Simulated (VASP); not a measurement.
**Ba2LuCu3O6: equation of state with PBE**

Ba2LuCu3O6:

```xyz
12
Lattice="3.8399 0.0000 0.0000 0.0000 3.8399 0.0000 0.0000 0.0000 11.8410" Properties=species:S:1:pos:R:3 pbc="T T T"
Lu    1.9200    1.9200    5.9205
Ba    1.9200    1.9200    9.5237
Ba    1.9200    1.9200    2.3173
Cu    0.0000    0.0000    0.0000
Cu    0.0000    0.0000    7.5356
Cu    0.0000    0.0000    4.3054
O     1.9200    0.0000    7.3225
O     0.0000    1.9200    7.3225
O     1.9200    0.0000    4.5185
O     0.0000    1.9200    4.5185
O     0.0000    0.0000   10.0400
O     0.0000    0.0000    1.8010
```

```json
{"Program": "VASP 6.6.1", "Task": "equation of state", "Functional": "PBE", "Potentials or basis": "VASP PAW PBE potentials, release 64 (Lu, Ba_sv, Cu, O)", "Cutoff": "520 eV", "k mesh": "7 × 7 × 3", "Occupations": "fermi-dirac, width 0.05 eV", "Spin": "no spin polarisation"}
```

```yaml
Equilibrium_volume: 15.06 Å³/atom
Bulk_modulus_at_fixed_shape_and_positions: 112 GPa
Pressure_derivative_of_the_bulk_modulus: 4.6
```

Energy against volume, from the lowest point:
| volume (Å³/atom) | energy (meV/atom) |
| --- | --- |
| 13.676 | 52.88 |
| 13.967 | 31.67 |
| 14.258 | 16.37 |
| 14.549 | 6.33 |
| 14.840 | 1.04 |
| 15.131 | 0.00 |

All runs of the series together: 50 min on 1 thread of Intel(R) Xeon(R) Platinum 8259CL CPU @ 2.50GHz (Skylake/Cascade Lake) (shared host).

Caveat: the cell was scaled at fixed shape and fractional positions, which overstates the stiffness of a crystal with free parameters, most of all of layers and chains; the run has no spin polarisation. The run has no spin-orbit coupling, so splittings on Ba, Lu are missing.
